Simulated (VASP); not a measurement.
# KMnF3 (Pm-3m) in VASP: single point with r2SCAN+U

Aim: the single point of KMnF3 with r2SCAN+U.

Everything below comes from runs of VASP 6.6.1. Logs are shortened: lines on timing, memory, paths and dates and some standing lists are left out, and cuts for length are marked.

### 1 The cell of the first run

Symmetry: Pm-3m, No. 221, cubic system. The conventional cell has a = 4.187 Å, b = 4.187 Å, c = 4.187 Å, α = 90.00°, β = 90.00°, γ = 90.00°. K (site symmetry m-3m) has 12 F at 2.96 Å and 8 Mn at 3.63 Å within 3.9 Å. Mn (site symmetry m-3m) has 6 F at 2.09 Å within 2.8 Å. F (site symmetry 4/mmm) has 2 Mn at 2.09 Å within 2.8 Å.

### 2 Single point, r2SCAN+U, collinear spin, ferromagnetic start

The input, POSCAR:

```
KMnF3
1.0
    4.1868998500      0.0000000000      0.0000000000
    0.0000000000      4.1868998500      0.0000000000
    0.0000000000      0.0000000000      4.1868998500
K Mn F
1 1 3
Direct
    0.5000000000      0.5000000000      0.5000000000
    0.0000000000      0.0000000000      0.0000000000
    0.5000000000      0.0000000000      0.0000000000
    0.0000000000      0.5000000000      0.0000000000
    0.0000000000      0.0000000000      0.5000000000
```

The input, INCAR.step1:

```
ALGO = Normal
EDIFF = 1E-4
ENCUT = 520
GGA = PE
ISMEAR = 0
ISPIN = 2
LASPH = T
LCHARG = F
LDAU = T
LDAUJ = 0 0 0
LDAUL = -1 2 -1
LDAUTYPE = 2
LDAUU = 0 2 0
LMAXMIX = 4
LREAL = F
LWAVE = T
MAGMOM = 0 5 0 0 0
NBANDS = 34
NELM = 150
PREC = Accurate
SIGMA = 0.05
```

The input, INCAR.step2:

```
ALGO = Normal
EDIFF = 1E-7
ENCUT = 520
ISIF = 2
ISMEAR = 0
ISPIN = 2
ISTART = 1
LASPH = T
LCHARG = F
LDAU = T
LDAUJ = 0 0 0
LDAUL = -1 2 -1
LDAUPRINT = 1
LDAUTYPE = 2
LDAUU = 0 2 0
LMAXMIX = 4
LMIXTAU = T
LORBIT = 11
LREAL = F
LWAVE = F
MAGMOM = 0 5 0 0 0
METAGGA = R2SCAN
NBANDS = 34
NELM = 150
PREC = Accurate
SIGMA = 0.05
```

The input, KPOINTS:

```
k-points
0
Gamma
  5 5 5
```

Potentials or basis: VASP PAW PBE potentials, release 64 (K_sv, Mn_pv, F).

Launch:

```console
$ cat potpaw_PBE.64/K_sv/POTCAR potpaw_PBE.64/Mn_pv/POTCAR potpaw_PBE.64/F/POTCAR > POTCAR
$ cp INCAR.step1 INCAR
$ mpirun -np 1 vasp_std > vasp.out
$ cp INCAR.step2 INCAR
$ mpirun -np 1 vasp_std > vasp.out
```

OUTCAR:

```text
EDIFF = 1E-7
   ENCUT = 520
   ISIF = 2
   ISMEAR = 0
   ISPIN = 2
   ISTART = 1
   LASPH = T
   LORBIT = 11
   LREAL = F
   METAGGA = R2SCAN
   NELM = 150
   PREC = Accurate

 ion  position               nearest neighbor table
   1  0.500  0.500  0.500-
   2  0.000  0.000  0.000-   3 2.09   4 2.09   5 2.09   5 2.09   4 2.09   3 2.09
   3  0.500  0.000  0.000-   2 2.09   2 2.09
   4  0.000  0.500  0.000-   2 2.09   2 2.09
   5  0.000  0.000  0.500-   2 2.09   2 2.09

  LATTYP: Found a simple cubic cell.
 ALAT       =     4.1868998500

  Lattice vectors:

 A1 = (   4.1868998500,   0.0000000000,   0.0000000000)
 A2 = (   0.0000000000,   4.1868998500,   0.0000000000)
 A3 = (   0.0000000000,   0.0000000000,   4.1868998500)

Analysis of symmetry for initial positions (statically):
=====================================================================
 Subroutine PRICEL returns:
 Original cell was already a primitive cell.

 Routine SETGRP: Setting up the symmetry group for a
 simple cubic supercell.

 Subroutine GETGRP returns: Found 48 space group operations
 (whereof 48 operations were pure point group operations)
 out of a pool of 48 trial point group operations.

The static configuration has the point symmetry O_h .

Analysis of symmetry for dynamics (positions and initial velocities):
=====================================================================
 Subroutine PRICEL returns:
 Original cell was already a primitive cell.

 Routine SETGRP: Setting up the symmetry group for a
 simple cubic supercell.

 Subroutine GETGRP returns: Found 48 space group operations
 (whereof 48 operations were pure point group operations)
 out of a pool of 48 trial point group operations.

The dynamic configuration has the point symmetry O_h .

Analysis of structural, dynamic, and magnetic symmetry:
=====================================================================
 Subroutine PRICEL returns:
 Original cell was already a primitive cell.

 Routine SETGRP: Setting up the symmetry group for a
 simple cubic supercell.

 Subroutine GETGRP returns: Found 48 space group operations
 (whereof 48 operations were pure point group operations)
 out of a pool of 48 trial point group operations.

The overall configuration has the point symmetry O_h .

 Subroutine INISYM returns: Found 48 space group operations
 (whereof 48 operations are pure point group operations),
 and found     1 'primitive' translations

----------------------------------------------------------------------------------------

                                     Primitive cell

  volume of cell :      73.3969

  direct lattice vectors                    reciprocal lattice vectors
     4.186899850  0.000000000  0.000000000     0.238840201  0.000000000  0.000000000
     0.000000000  4.186899850  0.000000000     0.000000000  0.238840201  0.000000000
     0.000000000  0.000000000  4.186899850     0.000000000  0.000000000  0.238840201

  length of vectors
     4.186899850  4.186899850  4.186899850     0.238840201  0.238840201  0.238840201

  position of ions in fractional coordinates (direct lattice)
     0.500000000  0.500000000  0.500000000
     0.000000000  0.000000000  0.000000000
     0.500000000  0.000000000  0.000000000
     0.000000000  0.500000000  0.000000000
     0.000000000  0.000000000  0.500000000

  ion indices of the primitive-cell ions
   primitive index   ion index
                 1           1
                 2           2
                 3           3
                 4           4
                 5           5

----------------------------------------------------------------------------------------

 KPOINTS: k-points

Automatic generation of k-mesh.
 Grid dimensions read from file:
 generate k-points for:    5    5    5

 Generating k-lattice:

  Cartesian coordinates                     Fractional coordinates (reciprocal lattice)
     0.047768040  0.000000000  0.000000000     0.200000000  0.000000000  0.000000000
     0.000000000  0.047768040  0.000000000     0.000000000  0.200000000  0.000000000
     0.000000000  0.000000000  0.047768040     0.000000000  0.000000000  0.200000000

  Length of vectors
[... 32 lines left out ...]
   ISTART =      1    job   : 0-new  1-cont  2-samecut
   ICHARG =      0    charge: 1-file 2-atom 10-const
   ISPIN  =      2    spin polarized calculation?
   LNONCOLLINEAR =      F non collinear calculations
   LSORBIT =      F    spin-orbit coupling
   LASPH  =      T    aspherical Exc in radial PAW
   ENCUT  =  520.0 eV  38.22 Ry    6.18 a.u.   7.78  7.78  7.78*2*pi/ulx,y,z
   NELM   =    150;   NELMIN=  2; NELMDL=  0     # of ELM steps
   EDIFF  = 0.1E-06   stopping-criterion for ELM
   LREAL  =      F    real-space projection
   EDIFFG = 0.1E-05   stopping-criterion for IOM
   NSW    =      0    number of steps for IOM
   IBRION =     -1    ionic relax: 0-MD 1-quasi-New 2-CG
   NFREE  =      0    steps in history (QN), initial steepest desc. (CG)
   ISIF   =      2    stress and relaxation
   ISYM   =      2    0-nonsym 1-usesym 2-fastsym
   POTIM  = 0.5000    time-step for ionic-motion
   TEBEG  =    0.0;   TEEND  =   0.0 temperature during run
   PSTRESS=    0.0 pullay stress
   NELECT =      43.0000    total number of electrons
   NUPDOWN=      -1.0000    fix difference up-down
   EMIN   =  10.00;   EMAX   =-10.00  energy-range for DOS
   EFERMI =   0.00;   METHOD = LEGACY
   ISMEAR =     0;   SIGMA  =   0.05  broadening in eV -4-tet -1-fermi 0-gaus
   EFERMI_NEDOS =   21; number of points for ismear=-14 and -15
   IALGO  =     38    algorithm
   IMIX   =      4    mixing-type and parameters
     AMIX     =   0.40;   BMIX     =  1.00
     AMIX_MAG =   1.60;   BMIX_MAG =  1.00
  volume/ion in A,a.u.               =      14.68        99.06
  Fermi-wavevector in a.u.,A,eV,Ry     =   1.369846  2.588634 25.531034  1.876478
  Thomas-Fermi vector in A             =   2.495685
   LORBIT       =     11    0 simple, 1 ext, 2 COOP (PROOUT), +10 PAW based schemes
 LDA+U is selected, type is set to LDAUTYPE =  2
   angular momentum for each species LDAUL =    -1    2   -1
   U (eV)           for each species LDAUU =   0.0  2.0  0.0
   J (eV)           for each species LDAUJ =   0.0  0.0  0.0
   METAGGA = R2SCAN    functional components
   LHFCALC =     F    Hartree Fock is set to
   AEXX    =    0.0000 exact exchange contribution
   IVDW    =     0    specifies the selected vdW correction
   LEPSILON=     F    determine dielectric tensor
   LRPA    =     F    only Hartree local field effects (RPA)
 spin polarized calculation
 Gauss-broadening in eV      SIGMA  =   0.05
  energy-cutoff  :      520.00
  volume of cell :       73.40
 maximum number of plane-waves:      1993
 NGX is ok and might be reduce to    32
   NGX = 15   NGY = 15   NGZ = 15

atom =   2  type =  2  l = 2

 onsite density matrix

spin component  1

  0.9464 -0.0000  0.0000  0.0000 -0.0000
 -0.0000  0.9464  0.0000  0.0000 -0.0000
  0.0000  0.0000  0.9854 -0.0000  0.0000
  0.0000  0.0000 -0.0000  0.9464  0.0000
 -0.0000 -0.0000  0.0000  0.0000  0.9854

spin component  2

  0.0159  0.0000 -0.0000 -0.0000  0.0000
  0.0000  0.0159 -0.0000 -0.0000  0.0000
 -0.0000 -0.0000  0.0640  0.0000 -0.0000
 -0.0000 -0.0000  0.0000  0.0159 -0.0000
  0.0000  0.0000 -0.0000 -0.0000  0.0640

 occupancies and eigenvectors

  o =  0.0159  v =  0.0000  0.0000  0.0000  0.0000  0.0000  1.0000 -0.0000  0.0000  0.0006 -0.0000      0.0000  0.0000  0.0000  0.0000  0.0000  0.0000  0.0000  0.0000  0.0000  0.0000
  o =  0.0159  v =  0.0000  0.0000  0.0000  0.0000  0.0000 -0.0000 -0.9999 -0.0000 -0.0128  0.0000      0.0000  0.0000  0.0000  0.0000  0.0000  0.0000  0.0000  0.0000  0.0000  0.0000
  o =  0.0159  v =  0.0000  0.0000  0.0000  0.0000  0.0000  0.0006  0.0128  0.0000 -0.9999 -0.0000      0.0000  0.0000  0.0000  0.0000  0.0000  0.0000  0.0000  0.0000  0.0000  0.0000
  o =  0.0640  v =  0.0000  0.0000  0.0000  0.0000  0.0000 -0.0000 -0.0000  0.9950  0.0000  0.1001      0.0000  0.0000  0.0000  0.0000  0.0000  0.0000  0.0000  0.0000  0.0000  0.0000
  o =  0.0640  v =  0.0000  0.0000  0.0000  0.0000  0.0000  0.0000  0.0000 -0.1001 -0.0000  0.9950      0.0000  0.0000  0.0000  0.0000  0.0000  0.0000  0.0000  0.0000  0.0000  0.0000
  o =  0.9464  v =  0.0000  0.0603  0.0000 -0.9982  0.0000  0.0000  0.0000  0.0000  0.0000  0.0000      0.0000  0.0000  0.0000  0.0000  0.0000  0.0000  0.0000  0.0000  0.0000  0.0000
  o =  0.9464  v =  1.0000  0.0000  0.0000  0.0000  0.0000  0.0000  0.0000  0.0000  0.0000  0.0000      0.0000  0.0000  0.0000  0.0000  0.0000  0.0000  0.0000  0.0000  0.0000  0.0000
  o =  0.9464  v =  0.0000 -0.9982 -0.0000 -0.0603  0.0000  0.0000  0.0000  0.0000  0.0000  0.0000      0.0000  0.0000  0.0000  0.0000  0.0000  0.0000  0.0000  0.0000  0.0000  0.0000
  o =  0.9854  v =  0.0000 -0.0000  0.1389 -0.0000 -0.9903  0.0000  0.0000  0.0000  0.0000  0.0000      0.0000  0.0000  0.0000  0.0000  0.0000  0.0000  0.0000  0.0000  0.0000  0.0000
  o =  0.9854  v =  0.0000  0.0000 -0.9903 -0.0000 -0.1389  0.0000  0.0000  0.0000  0.0000  0.0000      0.0000  0.0000  0.0000  0.0000  0.0000  0.0000  0.0000  0.0000  0.0000  0.0000

 number of electron      42.9999947 magnetization       4.9999986

 Free energy of the ion-electron system (eV)
  ---------------------------------------------------
  ext. energy  EPLUGINS =         0.00000000
  ---------------------------------------------------
  free energy    TOTEN  =       -44.73210781 eV

  energy without entropy =      -44.73210781  energy(sigma->0) =      -44.73210781

 E-fermi :   2.0360     XC(G=0):  -9.9726

 val. band max:        1.7160107454   @ k =   0.4000   0.4000   0.0000
 cond. band min:       4.6377229466   @ k =   0.0000   0.0000   0.0000
 fundamental gap:      2.9217122012
 Fermi energy:         2.0359509901

 spin component 1

 k-point     1 :       0.0000    0.0000    0.0000
  band No.  band energies     occupation
      1     -49.6018      1.00000
      2     -49.6018      1.00000
      3     -49.6018      1.00000
      4     -29.1315      1.00000
      5     -23.1901      1.00000
      6     -22.7980      1.00000
[... 349 lines left out ...]
     32      12.9051      0.00000
     33      13.3090      0.00000
 Fermi energy:         2.0359509901

 spin component 2

 k-point     1 :       0.0000    0.0000    0.0000
  band No.  band energies     occupation
      1     -43.0387      1.00000
      2     -43.0387      1.00000
      3     -43.0387      1.00000
      4     -29.1323      1.00000
      5     -23.0525      1.00000
      6     -22.6341      1.00000
[... 349 lines left out ...]
     32      13.5877      0.00000
     33      13.5877      0.00000
 [bands above 33 left out]

------------------------ aborting loop because EDIFF is reached ----------------------------------------

  FORCE on cell =-STRESS in cart. coord.  units (eV):
  Direction    XX          YY          ZZ          XY          YZ          ZX
  --------------------------------------------------------------------------------------
  -------------------------------------------------------------------------------------
  Total        0.1677850      0.1677850      0.1677850      0.0000000      0.0000000      0.0000000
  in kB        3.6625705      3.6625705      3.6625705      0.0000000      0.0000000      0.0000000
  external PRESSURE =       3.6625705 kB  Pullay stress =       0.0000000 kB

 VOLUME and BASIS-vectors are now :
 -----------------------------------------------------------------------------
  energy-cutoff  :      520.00
  volume of cell :       73.40
      direct lattice vectors                 reciprocal lattice vectors
     4.186899850  0.000000000  0.000000000     0.238840201  0.000000000  0.000000000
     0.000000000  4.186899850  0.000000000     0.000000000  0.238840201  0.000000000
     0.000000000  0.000000000  4.186899850     0.000000000  0.000000000  0.238840201

 POSITION                                       TOTAL-FORCE (eV/Angst)
 -----------------------------------------------------------------------------------
      2.09345      2.09345      2.09345         0.000000      0.000000      0.000000
      0.00000      0.00000      0.00000         0.000000      0.000000      0.000000
      2.09345      0.00000      0.00000         0.000000      0.000000      0.000000
      0.00000      2.09345      0.00000         0.000000      0.000000      0.000000
      0.00000      0.00000      2.09345         0.000000      0.000000      0.000000
 -----------------------------------------------------------------------------------
    total drift:                                0.000000      0.000000     -0.000000

  FREE ENERGIE OF THE ION-ELECTRON SYSTEM (eV)
  ---------------------------------------------------
  free  energy   TOTEN  =       -44.7321078106 eV

  energy  without entropy=      -44.7321078106  energy(sigma->0) =      -44.73210781

 total charge

# of ion       s       p       d       tot
------------------------------------------
    1        1.954   5.676   0.017   7.646
    2        0.174   6.154   4.967  11.295
    3        1.736   4.398   0.000   6.134
    4        1.736   4.398   0.000   6.134
    5        1.736   4.398   0.000   6.134
--------------------------------------------------
tot          7.336  25.024   4.983  37.343

 magnetization (x)

# of ion       s       p       d       tot
------------------------------------------
    1       -0.000  -0.000  -0.000  -0.001
    2        0.022   0.022   4.626   4.670
    3        0.006   0.044   0.000   0.050
    4        0.006   0.044   0.000   0.050
    5        0.006   0.044   0.000   0.050
--------------------------------------------------
tot          0.040   0.154   4.626   4.820
```

Wall time 4 min (1 thread of Oxide Virtual Turin-like, shared host); peak memory 0.2 GiB.

Results:

- Free energy: -44.7321 eV
- Pressure: 0.4 GPa
- Band gap on the k mesh: 2.92 eV, indirect (least direct gap 5.11 eV)
- Net moment: 5.00 μB per cell
- Site moments: K -0.00; Mn +4.67; F +0.05 μB
- Valence electrons inside the program's atomic spheres: K 7.65; Mn 11.29; F 6.13

Levels at points of the mesh, in eV from the valence-band top:
Spin up:
```csv
k point,band 22,band 23,band 24,band 25,band 26,band 27
"(0.00, 0.00, 0.00)",-2.70,-2.21,-2.21,2.92,6.68,6.68
```
Spin down:
```csv
k point,band 15,band 16,band 17,band 18,band 19,band 20,band 21,band 22,band 23,band 24
"(0.00, 0.00, 0.00)",-4.40,-4.40,-4.21,-4.21,-4.21,3.61,4.61,4.61,4.61,5.51
```

Eigenvalues of the final occupation matrices:
```tsv
site	spin	trace	eigenvalues
site 2 d	1	4.81	0.95 0.95 0.95 0.99 0.99
site 2 d	2	0.18	0.02 0.02 0.02 0.06 0.06
```

Caveat: the PAW data sets were made with another functional, which shifts forces and pressure a little; a cell with one magnetic atom can't hold antiferromagnetic order, which such compounds often take.
